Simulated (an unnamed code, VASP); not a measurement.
# GaP: VASP beside the unnamed code, part 2 of 2

Wanted: the spread between two codes on one cell, functional and k mesh. The cell is taken from a series of runs on this material, whose earlier steps may have relaxed, scaled, displaced or heated it; both programs get it as it stands.

VASP 6.6.1 and the unnamed code.

So far: The structure; VASP: single point, PBE0.

### 3. The unnamed code: single point, PBE0

Level of this step: the unnamed code beside VASP: Kohn-Sham DFT, plane waves, PBE0 (unnamed code).

The unnamed code runs on its PAW soft_1 files.

The same cell, functional and mesh now go to the unnamed code, which takes its cutoff from its data sets.

input.yaml reads:

```yaml
crystal:
  lattice:
    - [3.8417188846, 0.0, 0.0]
    - [-1.9208594423, 3.3270261483, 0.0]
    - [0.0, 0.0, 6.33293273]
  atoms:
    - { symbol: Ga, position: [0.66666667, 0.33333333, 0.50005449] }
    - { symbol: Ga, position: [0.33333333, 0.66666667, 5.449e-05] }
    - { symbol: P, position: [0.66666667, 0.33333333, 0.87394551] }
    - { symbol: P, position: [0.33333333, 0.66666667, 0.37394551] }
kpoints:
  mp_grid: { grid: [6, 6, 2] }
  band_path:
    path:
      - [0.0, 0.0, 0.0]
      - [0.5, 0.0, 0.0]
      - [0.33333333, 0.33333333, 0.0]
      - [0.0, 0.0, 0.5]
      - [0.5, 0.0, 0.5]
      - [0.33333333, 0.33333333, 0.5]
    npoints: 1
hamiltonian:
  xc: pbe0
  pseudopotentials: { kind: paw, paw: { folder: soft_1 } }
scf:
  occupations: { method: fixed }
  n_extra_bands: 5
output:
  eigenvalues: true
```

Launch:

```
dft run input.yaml --threads 3 --pin off --max-ram 92160MiB --backend cuda --events-out ev --progress --plain --runs-dir out --devices 1 --max-vram 13GiB
```

Numbers of over 12 decimals in the logs are rounded to 6 here.

Log:

```text
scf.n_extra_bands = 5 over 18 filled bands (N_el = 36.0): the run solves 23 bands
GPUs: using 1 of 1 available (devices: 1).
Engine: dft, x86_64-unknown-linux-gnu
Pseudopotentials: kind: paw
Pseudopotential: Ga, paw, valence charge 13, recommended cutoff 420 eV (normal), soft_1/Ga.paw
Pseudopotential: P, paw, valence charge 5, recommended cutoff 420 eV (normal), soft_1/P.paw
Functional definition: PBE0
  parameter a = 0.25
  parameter kappa = 0.804
  parameter beta = 0.066725
  exchange = (1 - a)*pbe_x(kappa = kappa, mu = beta*pi^2/3) + a*exact_x
  correlation = pbe_c(beta = beta)
davidson cushion auto → on  (no smearing: the cushion is to keep the highest requested band from converging to the state above it; pin scf.eigensolver.cushion to override)
device memory: the entry about to start is reckoned to put 0.7 GiB on a device that reports 45.2 GiB free (of which the cap on the GPU budget leaves the run 13.0 GiB)
GPU FFT provider: cuFFT
GPU libraries: cuBLAS 13.8.2, cuFFT 12.4.0, cuSOLVER 12.3.4
Crystal: 4 atoms, lattice volume = 80.944 Å³
Basis set: ecut = 420 eV, 1581 PW (Γ)
Bands: 23, of which v1, the nominal top of the filled ones, is band 18 counted from 1 (17 counted from 0)
Symmetry: 12 space group operations
Space group: P63mc (ITA 186), of the structure as read, at distance tolerance 4.3e-5 Å
k-points: 14 of 72
Non-local potential: Ga, projectors of the file, l = 0: 2, l = 1: 2, l = 2: 3, l = 3: 1
Non-local potential: P, projectors of the file, l = 0: 2, l = 1: 2, l = 2: 1
PAW form: soft (Blöchl's): semilocal exchange-correlation on the pseudo side does not see the compensation charge
PAW frozen core: Ga, regenerated for the run's functional, and the local potential with it (the file was generated under x = pbe(κ = 0.804, μ = 0.219515), c = pbe(β = 0.066725))
PAW frozen core: P, regenerated for the run's functional, and the local potential with it (the file was generated under x = pbe(κ = 0.804, μ = 0.219515), c = pbe(β = 0.066725))
PAW one-centre angular grid: Ga, 590 points (default); XC on 64 Gauss nodes
PAW one-centre angular grid: P, 110 points (default); XC on 64 Gauss nodes
Initial density: superposition of atomic densities (chi_scale 0.1, normalization cell, long waves kept (reshape's long-wave potential 0.00 eV rms))
Initial wavefunctions: pseudopotential atomic-orbital guess
GPU buffer pool allocated for 32805 grid points (all kernels)
GPU transforms: local potential and band sums: pruned to the plane-wave sphere, on 25×25×45
Functional: x = pbe(κ = 0.804, μ = 0.219515), c = pbe(β = 0.066725), warm-up for x = 0.75 pbe(κ = 0.804, μ = 0.219515) + 0.25 exact, c = pbe(β = 0.066725)
SCF iter   1: F=—  HF=-9079.290121 eV  |F-HF|=—  |Δ(HF+E_count)|=         —  Δρ=4.49e-2  dr2=1.36e0  ethr=1.00e-1  ⟨swp⟩=4.9  Hψ=1036  notcnv=0
preconditioner: auto → none  [insulator: Δε(μ)=1.630 eV  Ē_g=14.202 eV  n_scr=22 (ndim 8)  ℏωp=24.8 eV  f_vac=0.000]
SCF iter   2: F=—  HF=-9079.083254 eV  |F-HF|=—  |Δ(HF+E_count)|=   2.07e-1  Δρ=2.30e-2  dr2=2.30e-1  ethr=3.79e-3  ⟨swp⟩=4.2  Hψ=889  notcnv=0  defer=4
SCF iter   3: F=—  HF=-9079.080856 eV  |F-HF|=—  |Δ(HF+E_count)|=   2.40e-3  Δρ=6.17e-3  dr2=2.95e-2  ethr=6.39e-4  ⟨swp⟩=3.6  Hψ=943  notcnv=0
iter 4 solved again at ethr=5.14e-6 eV; its pass at ethr=8.20e-5 eV (dr2=1.85e-3 eV) is discarded
SCF iter   4: F=—  HF=-9079.068495 eV  |F-HF|=—  |Δ(HF+E_count)|=   1.24e-2  Δρ=2.54e-3  dr2=1.85e-3  ethr=5.14e-6  ⟨swp⟩=2.6  Hψ=1887  notcnv=0
SCF iter   5: F=-9079.068066 eV  HF=-9079.068055 eV  |F-HF|=1.12e-5  |Δ(HF+E_count)|=   4.39e-4  Δρ=4.95e-4  dr2=9.26e-5  ethr=5.14e-6  ⟨swp⟩=3.0  Hψ=859  notcnv=0
SCF 1 stopped early in 5 iterations: F = -9079.068066 eV  dr2 = 9.26e-5
  greatest PAW one-centre occupation: 0.994 electrons in one spin orbital (limit 2), on the Ga atom at site 0 (counted from 0), in its partial waves of l = 2
device memory: the entry about to start is reckoned to put 1.3 GiB on a device that reports 47.9 GiB free (of which the cap on the GPU budget leaves the run 13.0 GiB)
GPU FFT provider: cuFFT
GPU libraries: cuBLAS 13.8.2, cuFFT 12.4.0, cuSOLVER 12.3.4
Initial density: handed on by an earlier stage of this run
Initial wavefunctions: those handed on with the density
GPU buffer pool allocated for 32805 grid points (all kernels)
GPU transforms: local potential and band sums: pruned to the plane-wave sphere, on 25×25×45
Functional: x = 0.75 pbe(κ = 0.804, μ = 0.219515) + 0.25 exact, c = pbe(β = 0.066725)
Exchange kernel: α = 0.2500, full range, Wigner–Seitz truncation, v(0) = 10837.7408 eV·Å³, q-mesh 6×6×2, nearest image of the exchange supercell L = 12.67 Å, pair-density grid 18×18×30, without the augmentation charges, whose exchange is taken in its separable form by FFT convolution over the k-point mesh (sized by the pseudopotential files, 24×24×45 at the most), smooth part of the exact exchange by density-matrix convolution in up to 2.30 GiB of GPU memory as planned if the GPU has room (build and FFT work areas not counted)
Frozen-core exchange: fock
SCF iter   1: F=—  HF=-9081.637300 eV  |F-HF|=—  |Δ(HF+E_count)|=         —  Δρ=1.39e-2  dr2=6.16e-2  ethr=2.57e-6  ⟨swp⟩=7.4  Hψ=1875  notcnv=0
preconditioner: auto → none  [insulator: Δε(μ)=2.747 eV  Ē_g=17.796 eV  n_scr=22 (ndim 8)  ℏωp=24.8 eV  f_vac=0.020]
SCF iter   2: F=—  HF=-9081.613286 eV  |F-HF|=—  |Δ(HF+E_count)|=   2.40e-2  Δρ=2.37e-3  dr2=6.14e-3  ethr=2.57e-6  ⟨swp⟩=4.4  Hψ=1365  notcnv=0
SCF iter   3: F=—  HF=-9081.633041 eV  |F-HF|=—  |Δ(HF+E_count)|=   1.98e-2  Δρ=2.74e-3  dr2=2.63e-3  ethr=2.57e-6  ⟨swp⟩=4.2  Hψ=1346  notcnv=0
SCF iter   4: F=—  HF=-9081.632539 eV  |F-HF|=—  |Δ(HF+E_count)|=   5.02e-4  Δρ=6.66e-4  dr2=2.39e-4  ethr=2.57e-6  ⟨swp⟩=3.0  Hψ=855  notcnv=0
SCF iter   5: F=—  HF=-9081.633164 eV  |F-HF|=—  |Δ(HF+E_count)|=   6.25e-4  Δρ=2.93e-4  dr2=4.20e-5  ethr=4.29e-7  ⟨swp⟩=3.9  Hψ=926  notcnv=0  defer=1
SCF iter   6: F=-9081.633148 eV  HF=-9081.633149 eV  |F-HF|=2.74e-7  |Δ(HF+E_count)|=   1.54e-5  Δρ=2.37e-5  dr2=8.50e-6  ethr=9.43e-8  ⟨swp⟩=3.0  Hψ=926  notcnv=0
SCF 2 stopped early in 6 iterations: F = -9081.633148 eV  dr2 = 8.50e-6
hybrid outer 1: dexx = +2.405e-2 eV, tail = 7.67e-5 eV
GPU FFT provider: cuFFT
GPU libraries: cuBLAS 13.8.2, cuFFT 12.4.0, cuSOLVER 12.3.4
GPU buffer pool allocated for 32805 grid points (all kernels)
GPU transforms: local potential and band sums: pruned to the plane-wave sphere, on 25×25×45
Exchange kernel: α = 0.2500, full range, Wigner–Seitz truncation, v(0) = 10837.7408 eV·Å³, q-mesh 6×6×2, nearest image of the exchange supercell L = 12.67 Å, pair-density grid 18×18×30, without the augmentation charges, whose exchange is taken in its separable form by FFT convolution over the k-point mesh (sized by the pseudopotential files, 24×24×45 at the most), smooth part of the exact exchange by density-matrix convolution in up to 2.30 GiB of GPU memory as planned if the GPU has room (build and FFT work areas not counted)
Frozen-core exchange: fock
SCF iter   1: F=—  HF=-9081.632782 eV  |F-HF|=—  |Δ(HF+E_count)|=         —  Δρ=5.66e-5  dr2=3.42e-6  ethr=1.07e-6  ⟨swp⟩=3.1  Hψ=788  notcnv=0
preconditioner: auto → none  [insulator: Δε(μ)=2.831 eV  Ē_g=17.625 eV  n_scr=22 (ndim 8)  ℏωp=24.8 eV  f_vac=0.022]
iter 2 solved again at ethr=4.54e-10 eV; its pass at ethr=7.84e-9 eV (dr2=1.63e-7 eV) is discarded
SCF iter   2: F=—  HF=-9081.632783 eV  |F-HF|=—  |Δ(HF+E_count)|=   5.13e-7  Δρ=1.39e-5  dr2=7.16e-7  ethr=4.54e-10  ⟨swp⟩=2.3  Hψ=1866  notcnv=0
SCF iter   3: F=—  HF=-9081.632786 eV  |F-HF|=—  |Δ(HF+E_count)|=   3.46e-6  Δρ=1.20e-5  dr2=1.76e-7  ethr=4.53e-10  ⟨swp⟩=5.0  Hψ=1233  notcnv=0  defer=1
SCF iter   4: F=-9081.632786 eV  HF=-9081.632786 eV  |F-HF|=1.33e-8  |Δ(HF+E_count)|=   5.51e-8  Δρ=3.88e-6  dr2=3.48e-8  ethr=4.17e-10  ⟨swp⟩=3.0  Hψ=891  notcnv=0
SCF 3 converged in 4 iterations: F = -9081.632786 eV  dr2 = 3.48e-8
  greatest PAW one-centre occupation: 0.994 electrons in one spin orbital (limit 2), on the Ga atom at site 1 (counted from 0), in its partial waves of l = 2
hybrid outer 2: dexx = +3.828e-6 eV, tail = 1.48e-7 eV, Δε = 2.72e-3 eV (about 1.36e-4 eV left of the loop's levels)
device memory: the entry about to start is reckoned to put 0.4 GiB on a device that reports 50.5 GiB free (of which the cap on the GPU budget leaves the run 13.0 GiB)
NSCF: frozen V_eff on 6 k-points
hybrid SCF converged: 2 outer / 10 inner (+5 warm-up), last move |dexx| = 3.83e-6 eV, tail = 1.48e-7 eV
Stability not checked: this state was not tested for a lower state beside it, because the functional holds exact exchange (a hybrid, or Hartree-Fock), whose exchange loop this test does not read (fock_operator; see scf.lower_state_search)
Free energy (F): -9081.632786 eV
Frozen-core exchange: fock
Harris-Foulkes:  -9081.632786 eV  (|F-HF|=1.33e-8)
Internal energy: -9081.632786 eV  (E = F + TS)
E sigma→0 (E₀):  -9081.632786 eV
Fermi energy:    6.410569 eV
--- Per-component energies (eV) ---
  E_band       = -206.439387
  E_kinetic    = 359.957147
  E_local      = -3362.140420  (includes V_loc(G=0)·N_el)
  E_nonlocal   = -118.787970
  E_hartree    = 2043.313889
  E_xc         = -209.902588
  E_vxc        = -181.143167  (∫ρ·V_xc dr)
  E_exx        = -127.406451  (= α·E_x^exact, valence–valence)
  E_paw        = -5043.709723  (= ΣΔE_a)
  E_vpaw       = -736.136866  (= ΣTr[D̂ρ^β])
  E_aug_tail   = -0.000429  (compensation charges beyond the density's cutoff)
  E_ewald      = -2622.936358
  E_core_change = -0.019884  (= ΣΔE_core)
  E_smearing   = -0.000000  (= −TS)
  E_closure    = -0.000000  (closes the sum)
  Σ components = -9081.632786   (vs F -9081.632786, Δ=1.82e-12)
--- Band table (eV; the first three rows and the last of 14) ---
  k-point 0: bands = [... 14 lower, 5.0330, 6.2035, 6.4106, 6.4106, 9.2429, 9.8713, 11.6013, 11.6013, ... 1 higher]
  k-point 1: bands = [... 14 lower, 5.6335, 5.6335, 5.6335, 5.6335, 10.0817, 10.0817, 12.4206, 12.4206, ... 1 higher]
  k-point 2: bands = [... 14 lower, 4.4028, 4.4813, 5.8007, 6.0190, 10.1270, 10.8490, 11.9542, 12.2667, ... 1 higher]
  k-point 13: bands = [... 14 lower, 2.0191, 2.0191, 4.4817, 4.4817, 10.3817, 10.3817, 12.7370, 12.7370, ... 1 higher]
```

It took 21 s on 1 × NVIDIA H100 80GB HBM3 (shared by up to 6 runs) with 3 threads of AMD EPYC 7R13 (Zen 3), shared host; peak memory 1.2 GiB.

### 4. Comparison

Known differences besides the potentials themselves: exact exchange at q = 0 is treated differently, which shows on coarse meshes; VASP keeps PBE cores, the unnamed code makes them for the functional; fixed occupations in the unnamed code, narrow Gaussian smearing in VASP; the cutoff is 420 eV in the unnamed code and 400 eV in VASP; VASP takes a coarser grid for exact exchange (PRECFOCK = Fast). Total energies have different zeros and are not compared.

The two programs side by side:

```tsv
quantity	unnamed code	VASP	difference
gap on the k mesh (eV)	2.832	2.842	-0.009
```

A gap on the mesh is an upper bound, since the band edges may lie between its points.

### 5. What came out

- difference in gap on the k mesh (single point, PBE0): -0.0095 eV

What this shows: The difference in gap on the k mesh is -0.0095 eV (single point, PBE0), within the 0.08 eV picked in this series as the mark of a large difference. How closely two codes agree says nothing of how well the functional describes the real material.

[Lines on the potential files, build, host, timing and source positions are cut from VASP's logs without a mark.]

[Logs are printed without paths, hosts, clocks, repeated set-up lines and the standing remarks that a program may print on its own settings, such as how far it seeks lower states.]

[Hosts, paths, dates, database ids (printed as entryN), source tags and the programs' standing remarks are cut or masked in the printed files.]

[VASP runs that did not converge can be left out without a line of their own.]
